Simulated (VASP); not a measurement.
# RbCaH3 (Pm-3m) in VASP: notebook

Runs on RbCaH3. Level: r2SCAN. Tasks: single point.

Program: VASP 6.6.1. These are calculated values, not measurements. Logs are shortened: lines on timing, memory, paths and dates and some standing lists are left out, and cuts for length are marked.

### Step 1. The cell of the first run

It takes space group Pm-3m (No. 221, cubic). Conventional cell: a = 4.517 Å, b = 4.517 Å, c = 4.517 Å, α = 90.00°, β = 90.00°, γ = 90.00°. Rb (site symmetry m-3m) has 12 H at 3.19 Å and 8 Ca at 3.91 Å within 4.2 Å. Ca (site symmetry m-3m) has 6 H at 2.26 Å within 3.0 Å. H (site symmetry 4/mmm) has 2 Ca at 2.26 Å within 3.0 Å.

### Step 2. Single point, r2SCAN

Input file POSCAR:

```
RbCaH3
1.0
    4.5173521575      0.0000000000      0.0000000000
    0.0000000000      4.5173521575      0.0000000000
    0.0000000000      0.0000000000      4.5173521575
Rb Ca H
1 1 3
Direct
    0.0000000000      0.0000000000      0.0000000000
    0.5000000000      0.5000000000      0.5000000000
    0.0000000000      0.5000000000      0.5000000000
    0.5000000000      0.0000000000      0.5000000000
    0.5000000000      0.5000000000      0.0000000000
```

Input file INCAR.step1:

```
SYSTEM = RbCaH3
ALGO = Normal
EDIFF = 1E-4
ENCUT = 520
GGA = PE
ISMEAR = -1
LASPH = .TRUE.
LCHARG = .FALSE.
LREAL = .FALSE.
LWAVE = .TRUE.
NBANDS = 19
NELM = 60
PREC = Accurate
SIGMA = 0.02
```

Input file INCAR.step2:

```
SYSTEM = RbCaH3
ALGO = Normal
EDIFF = 1E-7
ENCUT = 520
ISIF = 2
ISMEAR = -1
ISTART = 1
LASPH = .TRUE.
LCHARG = .TRUE.
LELF = .TRUE.
LMIXTAU = .TRUE.
LREAL = .FALSE.
LVHAR = .TRUE.
LWAVE = .FALSE.
METAGGA = R2SCAN
NBANDS = 19
NELM = 60
PREC = Accurate
SIGMA = 0.02
```

Input file KPOINTS:

```
k-points
0
G
  6 6 6
  0 0 0
```

Potentials or basis: VASP PAW PBE potentials, release 64 (Rb_sv, Ca_sv, H).

Launch:

```console
> cat potpaw_PBE.64/Rb_sv/POTCAR potpaw_PBE.64/Ca_sv/POTCAR potpaw_PBE.64/H/POTCAR > POTCAR
> cp INCAR.step1 INCAR
> mpirun -np 1 vasp_std > vasp.out
> cp INCAR.step2 INCAR
> mpirun -np 1 vasp_std > vasp.out
```

OUTCAR:

```text
SYSTEM = RbCaH3
   EDIFF = 1E-7
   ENCUT = 520
   ISIF = 2
   ISMEAR = -1
   ISTART = 1
   LASPH = .TRUE.
   LREAL = .FALSE.
   METAGGA = R2SCAN
   NELM = 60
   PREC = Accurate

 ion  position               nearest neighbor table
   1  0.000  0.000  0.000-   3 3.19   4 3.19   5 3.19   3 3.19   4 3.19   3 3.19   5 3.19   3 3.19
                             4 3.19   5 3.19   4 3.19   5 3.19   2 3.91   2 3.91   2 3.91   2 3.91
   2  0.500  0.500  0.500-   1 3.91   1 3.91   1 3.91   1 3.91   1 3.91   1 3.91   1 3.91   1 3.91

   3  0.000  0.500  0.500-   1 3.19   1 3.19   1 3.19   1 3.19
   4  0.500  0.000  0.500-   1 3.19   1 3.19   1 3.19   1 3.19
   5  0.500  0.500  0.000-   1 3.19   1 3.19   1 3.19   1 3.19

  LATTYP: Found a simple cubic cell.
 ALAT       =     4.5173521575

  Lattice vectors:

 A1 = (   4.5173521575,   0.0000000000,   0.0000000000)
 A2 = (   0.0000000000,   4.5173521575,   0.0000000000)
 A3 = (   0.0000000000,   0.0000000000,   4.5173521575)

Analysis of symmetry for initial positions (statically):
=====================================================================
 Subroutine PRICEL returns:
 Original cell was already a primitive cell.

 Routine SETGRP: Setting up the symmetry group for a
 simple cubic supercell.

 Subroutine GETGRP returns: Found 48 space group operations
 (whereof 48 operations were pure point group operations)
 out of a pool of 48 trial point group operations.

The static configuration has the point symmetry O_h .

Analysis of symmetry for dynamics (positions and initial velocities):
=====================================================================
 Subroutine PRICEL returns:
 Original cell was already a primitive cell.

 Routine SETGRP: Setting up the symmetry group for a
 simple cubic supercell.

 Subroutine GETGRP returns: Found 48 space group operations
 (whereof 48 operations were pure point group operations)
 out of a pool of 48 trial point group operations.

The dynamic configuration has the point symmetry O_h .

 Subroutine INISYM returns: Found 48 space group operations
 (whereof 48 operations are pure point group operations),
 and found     1 'primitive' translations

----------------------------------------------------------------------------------------

                                     Primitive cell

  volume of cell :      92.1832

  direct lattice vectors                    reciprocal lattice vectors
     4.517352158  0.000000000  0.000000000     0.221368617  0.000000000  0.000000000
     0.000000000  4.517352158  0.000000000     0.000000000  0.221368617  0.000000000
     0.000000000  0.000000000  4.517352158     0.000000000  0.000000000  0.221368617

  length of vectors
     4.517352158  4.517352158  4.517352158     0.221368617  0.221368617  0.221368617

  position of ions in fractional coordinates (direct lattice)
     0.000000000  0.000000000  0.000000000
     0.500000000  0.500000000  0.500000000
     0.000000000  0.500000000  0.500000000
     0.500000000  0.000000000  0.500000000
     0.500000000  0.500000000  0.000000000

  ion indices of the primitive-cell ions
   primitive index   ion index
                 1           1
                 2           2
                 3           3
                 4           4
                 5           5

----------------------------------------------------------------------------------------

 KPOINTS: k-points

Automatic generation of k-mesh.
 Grid dimensions read from file:
 generate k-points for:    6    6    6

 Generating k-lattice:

  Cartesian coordinates                     Fractional coordinates (reciprocal lattice)
     0.036894770  0.000000000  0.000000000     0.166666667  0.000000000  0.000000000
     0.000000000  0.036894770  0.000000000     0.000000000  0.166666667  0.000000000
     0.000000000  0.000000000  0.036894770     0.000000000  0.000000000  0.166666667

  Length of vectors
     0.036894770  0.036894770  0.036894770

  Shift w.r.t. Gamma in fractional coordinates (k-lattice)
     0.000000000  0.000000000  0.000000000

 Subroutine IBZKPT returns following result:
 ===========================================

 Found     20 irreducible k-points:

 Following reciprocal coordinates:
            Coordinates               Weight
  0.000000  0.000000  0.000000      1.000000
  0.166667  0.000000  0.000000      6.000000
  0.333333  0.000000  0.000000      6.000000
  0.500000  0.000000  0.000000      3.000000
  0.166667  0.166667  0.000000     12.000000
  0.333333  0.166667  0.000000     24.000000
[... 12 lines left out ...]
  0.500000  0.500000  0.333333      6.000000
  0.500000  0.500000  0.500000      1.000000
   k-points           NKPTS =     20   k-points in BZ     NKDIM =     20   number of bands    NBANDS=     19
   number of dos      NEDOS =    301   number of ions     NIONS =      5
   total plane-waves  NPLWV =  46656
   dimension x,y,z NGX =    36 NGY =   36 NGZ =   36
   dimension x,y,z NGXF=    72 NGYF=   72 NGZF=   72
   ions per type =               1   1   3
   NGX,Y,Z   is equivalent  to a cutoff of  13.25, 13.25, 13.25 a.u.
   NGXF,Y,Z  is equivalent  to a cutoff of  26.50, 26.50, 26.50 a.u.
 SYSTEM =  RbCaH3
   PREC   = accura    normal or accurate (medium, high low for compatibility)
   ISTART =      1    job   : 0-new  1-cont  2-samecut
   ICHARG =      0    charge: 1-file 2-atom 10-const
   ISPIN  =      1    spin polarized calculation?
   LNONCOLLINEAR =      F non collinear calculations
   LSORBIT =      F    spin-orbit coupling
   LASPH  =      T    aspherical Exc in radial PAW
   ENCUT  =  520.0 eV  38.22 Ry    6.18 a.u.   8.40  8.40  8.40*2*pi/ulx,y,z
   NELM   =     60;   NELMIN=  2; NELMDL=  0     # of ELM steps
   EDIFF  = 0.1E-06   stopping-criterion for ELM
   LREAL  =      F    real-space projection
   EDIFFG = 0.1E-05   stopping-criterion for IOM
   NSW    =      0    number of steps for IOM
   IBRION =     -1    ionic relax: 0-MD 1-quasi-New 2-CG
   NFREE  =      0    steps in history (QN), initial steepest desc. (CG)
   ISIF   =      2    stress and relaxation
   ISYM   =      2    0-nonsym 1-usesym 2-fastsym
   POTIM  = 0.5000    time-step for ionic-motion
   TEBEG  =    0.0;   TEEND  =   0.0 temperature during run
   PSTRESS=    0.0 pullay stress
   NELECT =      22.0000    total number of electrons
   NUPDOWN=      -1.0000    fix difference up-down
   EMIN   =  10.00;   EMAX   =-10.00  energy-range for DOS
   EFERMI =   0.00;   METHOD = LEGACY
   ISMEAR =    -1;   SIGMA  =   0.02  broadening in eV -4-tet -1-fermi 0-gaus
   EFERMI_NEDOS =   21; number of points for ismear=-14 and -15
   IALGO  =     38    algorithm
   IMIX   =      4    mixing-type and parameters
     AMIX     =   0.40;   BMIX     =  1.00
     AMIX_MAG =   1.60;   BMIX_MAG =  1.00
  volume/ion in A,a.u.               =      18.44       124.42
  Fermi-wavevector in a.u.,A,eV,Ry     =   1.015465  1.918951 14.029918  1.031170
  Thomas-Fermi vector in A             =   2.148753
   LORBIT       =      0    0 simple, 1 ext, 2 COOP (PROOUT), +10 PAW based schemes
   METAGGA = R2SCAN    functional components
   LHFCALC =     F    Hartree Fock is set to
   AEXX    =    0.0000 exact exchange contribution
   IVDW    =     0    specifies the selected vdW correction
   LEPSILON=     F    determine dielectric tensor
   LRPA    =     F    only Hartree local field effects (RPA)
 non-spin polarized calculation
  energy-cutoff  :      520.00
  volume of cell :       92.18
 maximum number of plane-waves:      2517
 NGX is ok and might be reduce to    36
   NGX = 17   NGY = 17   NGZ = 17

 number of electron      21.9999999 magnetization

 Free energy of the ion-electron system (eV)
  ---------------------------------------------------
  ext. energy  EPLUGINS =         0.00000000
  ---------------------------------------------------
  free energy    TOTEN  =       -33.78926282 eV

  energy without entropy =      -33.78926282  energy(sigma->0) =      -33.78926282

 E-fermi :  -1.0663     XC(G=0):  -8.1758

 val. band max:       -1.5052758696   @ k =   0.5000   0.5000   0.0000
 cond. band min:       2.2606882290   @ k =   0.5000   0.5000   0.0000
 fundamental gap:      3.7659640986
 Fermi energy:        -1.0663463443

 k-point     1 :       0.0000    0.0000    0.0000
  band No.  band energies     occupation
      1     -41.3933      2.00000
      2     -27.6049      2.00000
      3     -21.5302      2.00000
      4     -21.5302      2.00000
      5     -21.5302      2.00000
      6     -11.1159      2.00000
[... 11 lines left out ...]
     18       6.7112      0.00000
     19       6.7112      0.00000

 k-point     2 :       0.1667    0.0000    0.0000
  band No.  band energies     occupation
      1     -41.3931      2.00000
      2     -27.6034      2.00000
      3     -21.5387      2.00000
      4     -21.5297      2.00000
      5     -21.5297      2.00000
      6     -11.1679      2.00000
[... 11 lines left out ...]
     18       6.3932      0.00000
     19       7.1729      0.00000

 k-point     3 :       0.3333    0.0000    0.0000
  band No.  band energies     occupation
      1     -41.3925      2.00000
      2     -27.6003      2.00000
      3     -21.5557      2.00000
      4     -21.5288      2.00000
      5     -21.5288      2.00000
      6     -11.2684      2.00000
[... 11 lines left out ...]
     18       5.8878      0.00000
     19       6.8975      0.00000

 k-point     4 :       0.5000    0.0000    0.0000
  band No.  band energies     occupation
      1     -41.3923      2.00000
      2     -27.5987      2.00000
      3     -21.5641      2.00000
      4     -21.5284      2.00000
      5     -21.5284      2.00000
      6     -11.3170      2.00000
[... 319 lines left out ...]
     18       7.9897      0.00000
     19       8.0884      0.00000

 k-point    19 :       0.5000    0.5000    0.3333
  band No.  band energies     occupation
      1     -41.3904      2.00000
      2     -27.5874      2.00000
      3     -21.5622      2.00000
      4     -21.5622      2.00000
      5     -21.5530      2.00000
      6     -11.2447      2.00000
[... 11 lines left out ...]
     18       8.2959      0.00000
     19       8.7490      0.00000

 k-point    20 :       0.5000    0.5000    0.5000
  band No.  band energies     occupation
      1     -41.3902      2.00000
      2     -27.5859      2.00000
      3     -21.5616      2.00000
      4     -21.5616      2.00000
      5     -21.5616      2.00000
      6     -11.2379      2.00000
[... 11 lines left out ...]
     18       8.9409      0.00000
     19       8.9590      0.00000

------------------------ aborting loop because EDIFF is reached ----------------------------------------

  FORCE on cell =-STRESS in cart. coord.  units (eV):
  Direction    XX          YY          ZZ          XY          YZ          ZX
  --------------------------------------------------------------------------------------
  -------------------------------------------------------------------------------------
  Total        0.0145147      0.0145147      0.0145147      0.0000000      0.0000000     -0.0000000
  in kB        0.2522706      0.2522706      0.2522706      0.0000000      0.0000000     -0.0000000
  external PRESSURE =       0.2522706 kB  Pullay stress =       0.0000000 kB

 VOLUME and BASIS-vectors are now :
 -----------------------------------------------------------------------------
  energy-cutoff  :      520.00
  volume of cell :       92.18
      direct lattice vectors                 reciprocal lattice vectors
     4.517352158  0.000000000  0.000000000     0.221368617  0.000000000  0.000000000
     0.000000000  4.517352158  0.000000000     0.000000000  0.221368617  0.000000000
     0.000000000  0.000000000  4.517352158     0.000000000  0.000000000  0.221368617

 POSITION                                       TOTAL-FORCE (eV/Angst)
 -----------------------------------------------------------------------------------
      0.00000      0.00000      0.00000         0.000000      0.000000      0.000000
      2.25868      2.25868      2.25868         0.000000      0.000000      0.000000
      0.00000      2.25868      2.25868         0.000000      0.000000      0.000000
      2.25868      0.00000      2.25868         0.000000      0.000000      0.000000
      2.25868      2.25868      0.00000         0.000000      0.000000      0.000000
 -----------------------------------------------------------------------------------
    total drift:                                0.000000      0.000000      0.000000

  FREE ENERGIE OF THE ION-ELECTRON SYSTEM (eV)
  ---------------------------------------------------
  free  energy   TOTEN  =       -33.7892628224 eV

  energy  without entropy=      -33.7892628224  energy(sigma->0) =      -33.78926282
```

Wall time 1.8 min (1 thread of Intel Xeon Platinum 8259CL at 2.50GHz (Skylake/Cascade Lake), shared host); peak memory 0.23 GiB.

What came out:

```yaml
Free_energy: -33.7893 eV
Pressure: 0.0 GPa
Band_gap_on_the_k_mesh: 3.77 eV
```

Caveat: the PAW data sets were made with another functional, which shifts forces and pressure a little.

### Step 3. Single point, r2SCAN

Edit POSCAR of step 2 so:

```diff
@@ -2,5 +2,5 @@
 1.0
-    4.5173521575      0.0000000000      0.0000000000
-    0.0000000000      4.5173521575      0.0000000000
-    0.0000000000      0.0000000000      4.5173521575
+    4.5173521600      0.0000000000      0.0000000000
+    0.0000000000      4.5173521600      0.0000000000
+    0.0000000000      0.0000000000      4.5173521600
 Rb Ca H
```

Input file INCAR.step1:

```
PREC     = Accurate       # precision mode
ENCUT    = 520            # plane-wave cutoff, eV
ISMEAR   = -1             # smearing method
SIGMA    = 0.02           # smearing width, eV
LREAL    = F              # projectors in reciprocal space
LASPH    = T              # aspherical terms in the spheres
NELM     = 60             # most SCF steps
NBANDS   = 19             # bands
GGA      = PE             # functional
ALGO     = Normal         # electronic algorithm
EDIFF    = 1E-4           # SCF threshold, eV
LWAVE    = T              # write WAVECAR
LCHARG   = F              # write CHGCAR
```

Input file INCAR.step2:

```
PREC     = Accurate       # precision mode
ENCUT    = 520            # plane-wave cutoff, eV
EDIFF    = 1E-6           # SCF threshold, eV
ISMEAR   = -1             # smearing method
SIGMA    = 0.02           # smearing width, eV
LREAL    = F              # projectors in reciprocal space
LASPH    = T              # aspherical terms in the spheres
NELM     = 60             # most SCF steps
ALGO     = Normal         # electronic algorithm
ISIF     = 2              # what is computed and relaxed
LWAVE    = F              # write WAVECAR
LCHARG   = F              # write CHGCAR
METAGGA  = R2SCAN         # meta-GGA
LMIXTAU  = T            
NBANDS   = 19             # bands
ISTART   = 1
```

Input file KPOINTS:

```
regular mesh
0
Gamma
  6 6 6
```

Potentials or basis: VASP PAW PBE potentials, release 64 (Rb_sv, Ca_sv, H).

Launch:

```console
> cat potpaw_PBE.64/Rb_sv/POTCAR potpaw_PBE.64/Ca_sv/POTCAR potpaw_PBE.64/H/POTCAR > POTCAR
> cp INCAR.step1 INCAR
> mpirun -np 1 vasp_std > vasp.out
> cp INCAR.step2 INCAR
> mpirun -np 1 vasp_std > vasp.out
```

Wall time 87 s (1 thread of Intel Xeon Platinum 8259CL at 2.50GHz (Skylake/Cascade Lake), shared host); peak memory 0.23 GiB.

The run converged. Its results:

```yaml
Free_energy: -33.7893 eV
Pressure: 0.0 GPa
Band_gap_on_the_k_mesh: 3.77 eV
```

Levels at points of the mesh, in eV from the valence-band top:
```tsv
k point	band 9	band 10	band 11	band 12	band 13	band 14
(0.00, 0.00, 0.00)	-2.71	-0.37	-0.37	6.91	6.91	6.91
(0.50, 0.00, 0.00)	-1.47	-0.64	-0.15	6.36	6.36	6.49
(0.50, 0.50, 0.00)	-1.12	0.00	0.00	3.77	5.72	5.72
(0.50, 0.50, 0.50)	-0.20	-0.20	-0.20	5.05	5.05	5.05
```

Caveat: the PAW data sets were made with another functional, which shifts forces and pressure a little.

[end of part 1 of 2]
